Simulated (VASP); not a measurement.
# Settings for SrCl₂: relaxation of the atoms

SrCl₂, P1 (no. 1), 3 atoms in the cell. R2SCAN; PAW potentials Sr_sv, Cl (PBE set). VASP 6.6.1.

Wanted: energy within 2 meV/atom; shortest distances from each atom, periodic images included within 0.005 Å.

What the run is for: geometry; Accuracy asked: standard.

POSCAR:
```
SrCl2
1.0
    0.0000000000      3.4883500000      3.4883500000
    3.4883500000      0.0000000000      3.4883500000
    3.4883500000      3.4883500000      0.0000000000
Sr Cl
1 2
Direct
    0.0241480000      0.0038080000      0.0017520000
    0.7440970000      0.7586310000      0.7348840000
    0.2649380000      0.2566170000      0.2252940000
```

The series start from Plane-wave cutoff (eV): 340; k-point mesh: 4 × 4 × 4; Ionic threshold (EDIFFG): -0.01; Electronic threshold (eV): 1e-6; Precision mode (PREC): Accurate; Relaxation algorithm: IBRION=2; Electronic steps between moves: NELMIN=4 ALGO=Normal. Each series keeps the choices made before it, and each single choice may use up half of a tolerance.

## Plane-wave cutoff (eV)

| Plane-wave cutoff (eV) | Energy less reference (meV/atom) | Shortest distances from each atom, periodic images included, largest deviation (Å) | SCF iterations | Time (s) |
|---|---|---|---|---|
| 230 | 4.7 | 0.0031 | 76 | 40 |
| 260 | 4.3 | 0.0013 | 84 | 70 |
| 300 | 4.0 | 0.0011 | 86 | 71 |
| 340 | 3.7 | 0.0009 | 86 | 95 |
| 420 | 2.7 | 0.0014 | 82 | 112 |
| 520 (reference) | 0.0 | 0.0000 | 69 | 124 |

Chosen: 520; the next looser run is off by more than half of the tolerance, so convergence isn't shown beyond this value.

## k-point mesh

| k-point mesh | Energy less reference (meV/atom) | Shortest distances from each atom, periodic images included, largest deviation (Å) | SCF iterations | Time (s) |
|---|---|---|---|---|
| 2 × 2 × 2 | 11.5 | 0.0016 | 85 | 61 |
| 3 × 3 × 3 | 0.3 | 0.0016 | 84 | 102 |
| 4 × 4 × 4 | 0.0 | 0.0000 | 69 | 124 |
| 5 × 5 × 5 | 0.0 | 0.0000 | 69 | 174 |
| 6 × 6 × 6 (reference) | 0.0 | 0.0000 | 69 | 246 |

Chosen: 3 × 3 × 3, the loosest value from which every tighter one stays within half of the tolerance.

## Ionic threshold (EDIFFG)

| Ionic threshold (EDIFFG) | Energy less reference (meV/atom) | Shortest distances from each atom, periodic images included, largest deviation (Å) | SCF iterations | Time (s) |
|---|---|---|---|---|
| -0.1 | 0.8 | 0.0367 | 45 | 45 |
| -0.05 | 0.2 | 0.0123 | 65 | 69 |
| -0.02 | 0.0 | 0.0032 | 78 | 84 |
| -0.01 | 0.0 | 0.0000 | 84 | 102 |
| -0.005 | 0.0 | 0.0000 | 84 | 105 |
| -0.002 (reference) | 0.0 | 0.0000 | 84 | 112 |

Chosen: -0.01.

## Electronic threshold (eV)

| Electronic threshold (eV) | Energy less reference (meV/atom) | Shortest distances from each atom, periodic images included, largest deviation (Å) | SCF iterations | Time (s) |
|---|---|---|---|---|
| 0.0001 | 0.0 | 0.0006 | 88 | 121 |
| 1e-5 | 0.0 | 0.0006 | 75 | 112 |
| 1e-6 | 0.0 | 0.0001 | 84 | 102 |
| 1e-7 (reference) | 0.0 | 0.0000 | 98 | 120 |

Chosen: 0.0001.

## Precision mode (PREC)

| Precision mode (PREC) | Energy less reference (meV/atom) | Shortest distances from each atom, periodic images included, largest deviation (Å) | SCF iterations | Time (s) |
|---|---|---|---|---|
| Normal | 0.1 | 0.0009 | 84 | 52 |
| Accurate (reference) | 0.0 | 0.0000 | 88 | 121 |

Chosen: Normal.

## Relaxation algorithm

| Relaxation algorithm | Energy less reference (meV/atom) | Shortest distances from each atom, periodic images included, largest deviation (Å) | SCF iterations | Time (s) |
|---|---|---|---|---|
| IBRION=2 | 0.0 | 0.0000 | 84 | 52 |
| IBRION=2 POTIM=0.2 | 0.0 | 0.0009 | 84 | 52 |
| IBRION=2 POTIM=0.8 | 0.0 | 0.0013 | 75 | 46 |
| IBRION=1 | 0.0 | 0.0013 | 50 | 28 |
| IBRION=1 POTIM=0.2 | 0.0 | 0.0003 | 80 | 50 |
| IBRION=1 POTIM=0.3 NFREE=6 | 0.0 | 0.0010 | 46 | 26 |
| IBRION=3 POTIM=0.2 SMASS=0.4 | 0.0 | 0.0020 | 87 | 53 |
| IBRION=3 POTIM=0.3 | 0.0 | 0.0011 | 53 | 30 |

Chosen: IBRION=1 POTIM=0.3 NFREE=6, the fastest of those that stay within half of the tolerance.

## Electronic steps between moves

| Electronic steps between moves | Energy less reference (meV/atom) | Shortest distances from each atom, periodic images included, largest deviation (Å) | SCF iterations | Time (s) |
|---|---|---|---|---|
| NELMIN=4 ALGO=Normal | 0.0 | 0.0000 | 46 | 26 |
| ALGO=Normal | 0.0 | 0.0000 | 46 | 26 |
| NELMIN=4 MAXMIX=40 ALGO=Normal | 0.0 | 0.0028 | 54 | 29 |
| NELMIN=4 ALGO=Fast | 0.0 | 0.0014 | 63 | 36 |
| NELMIN=4 MAXMIX=40 ALGO=Fast | 0.0 | 0.0007 | 78 | 46 |

Chosen: NELMIN=4 ALGO=Normal; no other choice that stays within half of the tolerance saves 30 % of the time.

## All choices together

| Input | Energy less reference (meV/atom) | Shortest distances from each atom, periodic images included, largest deviation (Å) | Time (s) |
|---|---|---|---|
| the program's defaults (naive) | 2.5 | 0.0217 | 9.9 |
| chosen settings | 0.4 | 0.0022 | 26 |
| reference settings throughout | 0.0 | 0.0000 | 374 |

The chosen settings stay within the tolerance of the reference run, but the reference itself isn't shown to be converged in: Plane-wave cutoff (eV).

## The input

INCAR:
```
  METAGGA = R2SCAN
  ISMEAR = 0
  SIGMA = 0.03
  LWAVE = F
  LCHARG = F
  ISIF = 2
  NSW = 120
  PREC = Normal
  LASPH = T
  LREAL = F
  ALGO = Normal
  EDIFF = 1E-4
  NELM = 120
  GGA_COMPAT = F
  IBRION = 1
  EDIFFG = -0.01
  NELMIN = 4
  ENCUT = 520
  EFERMI = MIDGAP
  LMIXTAU = T
  KPAR = 8
  POTIM = 0.3
  NFREE = 6
```

KPOINTS:
```
Automatic mesh
0
Gamma
  3 3 3
  0 0 0
```

Commands:
```
cat potpaw_PBE.64/Sr_sv/POTCAR potpaw_PBE.64/Cl/POTCAR > POTCAR
mpirun -np 8 vasp_std > vasp.out
```

The chosen input took VASP 6.6.1 26 s on 8 cores (Intel Xeon 6975P-C (Granite Rapids)), a shared host.

## An input that fails: damping step far too long

It ends without the result that was asked for.

Changes against the starting input:
```
- NSW = 120
- ALGO = Normal
- NELM = 120
+ NSW = 30
+ ALGO = Damped
+ NELM = 98
+ TIME = 4.0
```
